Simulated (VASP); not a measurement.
# MoS2: interstitial H from one void to a neighbouring one

Aim: the barrier for one hop in MoS2: interstitial H from one void to a neighbouring one. The start is a cell from a database of measured crystal structures.

Method: LDA, no spin polarisation; plane waves and PAW (Mo, S), in the first sound run; inputs show where later runs differ, in VASP 6.6.1.

Most raw output is cut from this account.

The database entry behind the starting cell differs from later determinations by our own check (about 0.3 % long), so it need not match the best structure at ambient conditions.

## 1. The host crystal

It takes space group P6_3/mmc (No. 194, hexagonal). The conventional cell has a = 3.169 Å, b = 3.169 Å, c = 12.324 Å, α = 90.00°, β = 90.00°, γ = 120.00°. Mo has 6 S at 2.41 Å nearest. Nearest to S lie 3 Mo at 2.41 Å. Farther neighbours and most contacts between anions are not listed.

As a file:

```xyz
6
Lattice="3.1690 0.0000 0.0000 -1.5845 2.7444 0.0000 0.0000 0.0000 12.3240" Properties=species:S:1:pos:R:3 pbc="T T T"
Mo    1.5845    0.9148    9.2430
Mo    0.0000    1.8296    3.0810
S     1.5845    0.9148    4.6461
S     0.0000    1.8296   10.8081
S     1.5845    0.9148    1.5159
S     0.0000    1.8296    7.6779
```

## 2. Relax the host

First cell and atoms are relaxed at a raised cutoff, so that later runs start from this functional's own cell.

Input file INCAR:

```
SYSTEM = MoS2
PREC = Accurate
ENCUT = 350
EDIFF = 1E-06
NELM = 120
ISMEAR = 0
SIGMA = 0.1
LREAL = .FALSE.
ALGO = Normal
GGA = CA
NBANDS = 24
LASPH = .TRUE.
LORBIT = 11
LWAVE = .FALSE.
LCHARG = .FALSE.
KPAR = 3
IBRION = 2
NSW = 40
ISIF = 3
EDIFFG = -0.02
POTIM = 0.4
```

Input file POSCAR:

```
MoS2
1.0
    3.1690000000      0.0000000000      0.0000000000
   -1.5845000000      2.7444345046      0.0000000000
    0.0000000000      0.0000000000     12.3240000000
Mo S
2 4
Direct
    0.6666666667      0.3333333333      0.7500000000
    0.3333333333      0.6666666667      0.2500000000
    0.6666666667      0.3333333333      0.3770000000
    0.3333333333      0.6666666667      0.8770000000
    0.6666666667      0.3333333333      0.1230000000
    0.3333333333      0.6666666667      0.6230000000
```

Input file KPOINTS:

```
Automatic mesh
0
Gamma
7 7 2
0 0 0
```

The projector-augmented-wave data sets are Mo and S (LDA family, release 64).

Started as:

```
$ mpirun -np 3 vasp_std
```

Wall time 43 s (3 MPI ranks of Intel Xeon 6975P-C (Granite Rapids), shared host); peak memory 0.51 GiB; 2.1 min of CPU time.

This run has no spin polarisation, so a moment on Mo, if there is one, isn't seen. The gap is read on the k-mesh alone, so it is an upper bound where the band edges lie off the mesh. The data set Mo keeps the semicore shell frozen, which is cheaper and a little less accurate. The run keeps the 24 symmetry operations of its start, so it cannot find a distortion of lower symmetry.

Step by step:

```csv
step,energy less that of the first step (eV),largest force (eV/Å),pressure (GPa),volume (Å³)
1,0.0000,0.4295,-5.55,107.18
2,0.0815,1.2323,9.17,99.68
3,-0.0614,0.1816,-0.30,104.11
4,-0.0614,0.1948,-0.18,104.05
5,-0.0675,0.0757,-0.05,103.53
6,-0.0677,0.0514,-0.02,103.42
7,-0.0684,0.0339,-0.15,103.36
8,-0.0697,0.0179,-0.53,103.20
9,-0.0693,0.1208,-1.26,102.86
10,-0.0700,0.0565,-0.81,103.07
11,-0.0701,0.0542,-0.79,103.03
12,-0.0706,0.0467,-0.72,102.90
13,-0.0713,0.0318,-0.56,102.66
14,-0.0722,0.0014,-0.25,102.17
15,-0.0712,0.0577,0.40,101.19
16,-0.0723,0.0154,-0.06,101.91
```

```csv
"conventional cell, symmetrised",before,after,change
a (Å),3.169,3.125,-1.4 %
b (Å),3.169,3.125,-1.4 %
c (Å),12.324,12.047,-2.2 %
volume (Å³/atom),17.86,16.98,-4.9 %
```

The atoms that moved most (Å, as changes of fractional coordinates times the final cell):

| atom | dx | dy | dz | length |
| --- | --- | --- | --- | --- |
| S4 | 0.000 | 0.000 | 0.026 | 0.026 |
| S3 | 0.000 | 0.000 | 0.026 | 0.026 |
| S6 | 0.000 | 0.000 | -0.026 | 0.026 |
| S5 | 0.000 | 0.000 | -0.026 | 0.026 |

Final coordinates:

```xyz
6
Lattice="3.1253 0.0000 0.0000 -1.5626 2.7066 0.0000 0.0000 0.0000 12.0473" Properties=species:S:1:pos:R:3 pbc="T T T"
Mo    1.5626    0.9022    9.0355
Mo    0.0000    1.8044    3.0118
S     1.5626    0.9022    4.5679
S     0.0000    1.8044   10.5916
S     1.5626    0.9022    1.4557
S     0.0000    1.8044    7.4794
```

This step gave:

```
electronic cycles                               : 118
electrons                                       : 36
free energy (TOTEN)                             : -48.98 eV
Fermi energy                                    : 6.747 eV
labelled metallic, from the levels on this mesh : no
gap on the k-mesh                               : 0.8740 eV
least direct gap on the k-mesh                  : 2.113 eV
```

The run ended after 16 ionic steps, 0.072 eV below its first step, once forces and stress met EDIFFG = -0.02.

## 3. Relax the start

This step: LDA, no spin polarisation; plane waves and PAW (Mo, S, H) (VASP 6.6.1).

System of this step: Mo8HS16. The cell holds 25 atoms: 8 Mo, 16 S and 1 H. Cell: a = 6.251 Å, b = 6.251 Å, c = 12.047 Å, α = 90.0°, β = 90.0°, γ = 120.0°. It derives from MoS2. Nearest the centre at fractional (0.250, 0.000, 0.000): H25 at 1.58 Å, S17 at 1.73 Å, S14 at 1.74 Å, S18 at 2.77 Å, S13 at 2.78 Å, S15 at 2.78 Å, S20 at 2.81 Å, Mo6 at 3.14 Å. The cell carries charge −1.

A path needs two true minima; the start is relaxed with symmetry off.

This cell carries charge -1, set by NELECT and balanced by a uniform background.

Input file INCAR:

```
SYSTEM = Mo8HS16
PREC = Normal
ENCUT = 280
EDIFF = 1E-05
NELM = 120
ISMEAR = 0
SIGMA = 0.05
LREAL = Auto
ALGO = Fast
GGA = CA
NELECT = 146
NBANDS = 90
LASPH = .TRUE.
LORBIT = 11
LWAVE = .FALSE.
LCHARG = .FALSE.
NCORE = 3
IBRION = 2
NSW = 60
ISIF = 2
EDIFFG = -0.05
POTIM = 0.4
MAXMIX = 40
ISYM = 0
```

Input file POSCAR:

```
Mo8HS16
1.0
    6.2505844566      0.0000000000      0.0000000000
   -3.1252922284      5.4131649280      0.0000000000
    0.0000000000      0.0000000000     12.0473289754
Mo S H
8 16 1
Direct
    0.3359569141      0.1697022960      0.7505485649
    0.3308361276      0.6700116815      0.7507410349
    0.8326887711      0.1688137215      0.7506052336
    0.8343269752      0.6667716781      0.7509076086
    0.1640092825      0.3327314306      0.2491996246
    0.1686561759      0.8334800944      0.2495144870
    0.6636896699      0.3323830862      0.2500135170
    0.6681754061      0.8381145060      0.2516712822
    0.3211687596      0.1596873365      0.3788743752
    0.3323771234      0.6674560126      0.3795252980
    0.8380554943      0.1625580877      0.3785376484
    0.8410642769      0.6690560377      0.3802652818
    0.1619774315      0.3272441963      0.8794425291
    0.1647481326      0.8287986403      0.8780302801
    0.6646908633      0.3298427631      0.8790013779
    0.6670379239      0.8334648136      0.8783240133
    0.3368794452      0.1699592578      0.1213681287
    0.3320668580      0.6693698995      0.1200030322
    0.8341664199      0.1627067377      0.1223536067
    0.8309622624      0.6620529188      0.1203143718
    0.1673437183      0.3343412145      0.6192049331
    0.1634921063      0.8340707375      0.6200606224
    0.6688233110      0.3361395273      0.6180982990
    0.6697429817      0.8378580318      0.6203415523
   -0.0012047078      0.0027793124      0.0004207514
```

Input file KPOINTS:

```
Automatic mesh
0
Gamma
2 2 1
0 0 0
```

Potentials, in the order of the species: Mo, S and H (LDA family, release 64).

Started as:

```
$ mpirun -np 3 vasp_std
```

Wall time 47 s (3 MPI ranks); peak memory 0.4 GiB.

Step by step:

```
step  energy less that of the first step (eV)  largest force (eV/Å)
   1                                   0.0000                1.8182
   2                                  -0.2154                0.7094
   3                                  -0.2342                0.3605
   4                                  -0.2581                0.2379
   5                                  -0.2586                0.2544
   6                                  -0.2703                0.1008
   7                                  -0.2714                0.0924
   8                                  -0.2714                0.0926
   9                                  -0.2725                0.0409
```

The atoms that moved most (Å):

```csv
atom,dx,dy,dz,length
Mo2,0.023,-0.018,-0.047,0.055
S9,0.043,0.032,0.008,0.054
S14,-0.017,0.031,0.024,0.043
Mo7,0.017,0.000,0.038,0.042
S17,-0.024,-0.024,-0.022,0.041
S12,-0.038,-0.010,-0.005,0.039
Mo8,0.019,-0.024,-0.024,0.039
S11,-0.031,0.013,0.015,0.037
```

Final coordinates:

```cif
data_structure
_symmetry_space_group_name_H-M 'P 1'
_symmetry_Int_Tables_number 1
_cell_length_a 6.2506
_cell_length_b 6.2506
_cell_length_c 12.0473
_cell_angle_alpha 90.000
_cell_angle_beta 90.000
_cell_angle_gamma 120.000
_cell_volume 407.63
loop_
_atom_site_label
_atom_site_type_symbol
_atom_site_fract_x
_atom_site_fract_y
_atom_site_fract_z
_atom_site_occupancy
Mo1 Mo 0.33066 0.16588 0.75020 1
Mo2 Mo 0.33283 0.66671 0.74685 1
Mo3 Mo 0.83428 0.16596 0.75015 1
Mo4 Mo 0.83384 0.66921 0.75020 1
Mo5 Mo 0.16537 0.33110 0.24940 1
Mo6 Mo 0.16533 0.83409 0.24936 1
Mo7 Mo 0.66638 0.33234 0.25316 1
Mo8 Mo 0.66902 0.83367 0.24969 1
S9 S 0.33097 0.16562 0.37950 1
S10 S 0.33317 0.66682 0.37899 1
S11 S 0.83433 0.16497 0.37980 1
S12 S 0.83414 0.66721 0.37982 1
S13 S 0.16500 0.33055 0.88034 1
S14 S 0.16498 0.83459 0.88003 1
S15 S 0.66624 0.33364 0.87761 1
S16 S 0.66855 0.83498 0.88007 1
S17 S 0.33076 0.16551 0.11954 1
S18 S 0.33412 0.66703 0.12187 1
S19 S 0.83425 0.16410 0.11962 1
S20 S 0.83368 0.66719 0.11984 1
S21 S 0.16579 0.33215 0.62005 1
S22 S 0.16539 0.83437 0.62024 1
S23 S 0.66613 0.33371 0.62057 1
S24 S 0.66779 0.83451 0.62013 1
H25 H 0.99872 0.00348 0.00033 1
```

A gap read on the k-mesh alone can miss the band edges.

Numbers from this step:

* electronic cycles: 77
* electrons: 146
* free energy (TOTEN): -190.9838 eV
* energy at zero smearing: -190.9797 eV
* Fermi energy: 7.410 eV
* gap on the k-mesh: 0.1048 eV
* least direct gap on the k-mesh: 0.6465 eV

The run ended after 9 ionic steps, 0.273 eV below its first step, once the forces on the free atoms met EDIFFG = -0.05.

## 4. Relax the end

The end state is relaxed in the same way, so that both ends share their errors.

This cell carries charge -1, set by NELECT and balanced by a uniform background.

INCAR is that of step 3.

Input file POSCAR:

```
Mo8HS16
1.0
    6.2505844566      0.0000000000      0.0000000000
   -3.1252922284      5.4131649280      0.0000000000
    0.0000000000      0.0000000000     12.0473289754
Mo S H
8 16 1
Direct
    0.3355621576      0.1653911994      0.7475400053
    0.3321577321      0.6650194670      0.7512871298
    0.8309401543      0.1606411741      0.7480158870
    0.8374169565      0.6691781918      0.7489371198
    0.1674864402      0.3349795923      0.2507776069
    0.1699441977      0.8342809698      0.2498425737
    0.6677887547      0.3372339823      0.2462633140
    0.6662839737      0.8334552587      0.2476337511
    0.3331950946      0.1642603811      0.3805962787
    0.3341676353      0.6691389845      0.3811879432
    0.8329408317      0.1634311430      0.3766505685
    0.8387380425      0.6662554758      0.3780214179
    0.1667746428      0.3326261267      0.8805791753
    0.1668006269      0.8333841338      0.8779782303
    0.6662592323      0.3295135099      0.8802699734
    0.6687261848      0.8277000816      0.8750702836
    0.3400140151      0.1760803750      0.1191738279
    0.3304195118      0.6688427279      0.1194397844
    0.8310711091      0.1653804783      0.1217186691
    0.8325498335      0.6676933593      0.1205424161
    0.1633731414      0.3321516725      0.6192577057
    0.1646113405      0.8291809890      0.6190211476
    0.6712302587      0.3331368339      0.6207459985
    0.6675259607      0.8317783945      0.6204560864
    0.5018820691      0.0010434407     -0.0019245705
```

KPOINTS is that of step 3.

Started as:

```
$ mpirun -np 3 vasp_std
```

The job ended after 45 s (3 MPI ranks; peak memory 0.41 GiB; 2.2 min of CPU time).

Step by step:

```csv
step,energy less that of the first step (eV),largest force (eV/Å)
1,0.0000,1.3893
2,-0.1801,0.6858
3,-0.1901,0.3868
4,-0.2190,0.2117
5,-0.2207,0.3428
6,-0.2290,0.0696
7,-0.2290,0.0675
8,-0.2303,0.0402
```

The atoms that moved most (Å):

```
atom      dx      dy      dz  length
 S16  -0.032   0.021   0.054   0.066
 S17  -0.001  -0.045  -0.002   0.045
 S13   0.004  -0.006  -0.042   0.043
 Mo4  -0.007  -0.026  -0.033   0.042
 Mo7   0.010  -0.026   0.030   0.041
 S19   0.001   0.002  -0.034   0.034
 S11  -0.013   0.013   0.026   0.032
 S12  -0.030   0.009   0.004   0.031
```

Final coordinates:

```xyz
25
Lattice="6.2506 0.0000 0.0000 -3.1253 5.4132 0.0000 0.0000 0.0000 12.0473" Properties=species:S:1:pos:R:3 pbc="T T T"
Mo    1.5823    0.8897    9.0294
Mo    0.0071    3.6104    9.0315
Mo    4.6852    0.8827    9.0322
Mo    3.1364    3.5967    8.9895
Mo    0.0001    1.8110    3.0391
Mo   -1.5487    4.5264    2.9971
Mo    3.1298    1.7995    2.9968
Mo    1.5535    4.5189    2.9966
S     1.5742    0.9086    4.5635
S    -0.0006    3.6235    4.5645
S     4.6822    0.8975    4.5634
S     3.1305    3.6152    4.5583
S     0.0072    1.7946   10.5666
S    -1.5409    4.5129   10.5950
S     3.1342    1.7753   10.5988
S     1.5614    4.5017   10.5963
S     1.5740    0.9080    1.4340
S    -0.0004    3.6288    1.4295
S     4.6785    0.8971    1.4328
S     3.1305    3.6164    1.4597
S     0.0048    1.7949    7.4680
S    -1.5460    4.5098    7.4644
S     3.1364    1.7842    7.4622
S     1.5632    4.5019    7.4662
H     3.1313    0.0078   -0.0195
```

Numbers from this step:

```
electronic cycles              : 69
free energy (TOTEN)            : -190.9837 eV
energy at zero smearing        : -190.9796 eV
gap on the k-mesh              : 0.1029 eV
least direct gap on the k-mesh : 0.6459 eV
```

The run ended after 8 ionic steps, 0.230 eV below its first step, once the forces on the free atoms met EDIFFG = -0.05.

(Part 1 of 2 ends here.)

[Lines on the potential files, build, host, timing and source positions are cut from VASP's logs without a mark.]

[Logs are printed without paths, hosts, clocks, repeated set-up lines and the standing remarks that a program may print on its own settings, such as how far it seeks lower states.]

[Hosts, paths, dates, database ids (printed as entryN), source tags and the programs' standing remarks are cut or masked in the printed files.]

[Runs that stopped without an error message from VASP are left out.]
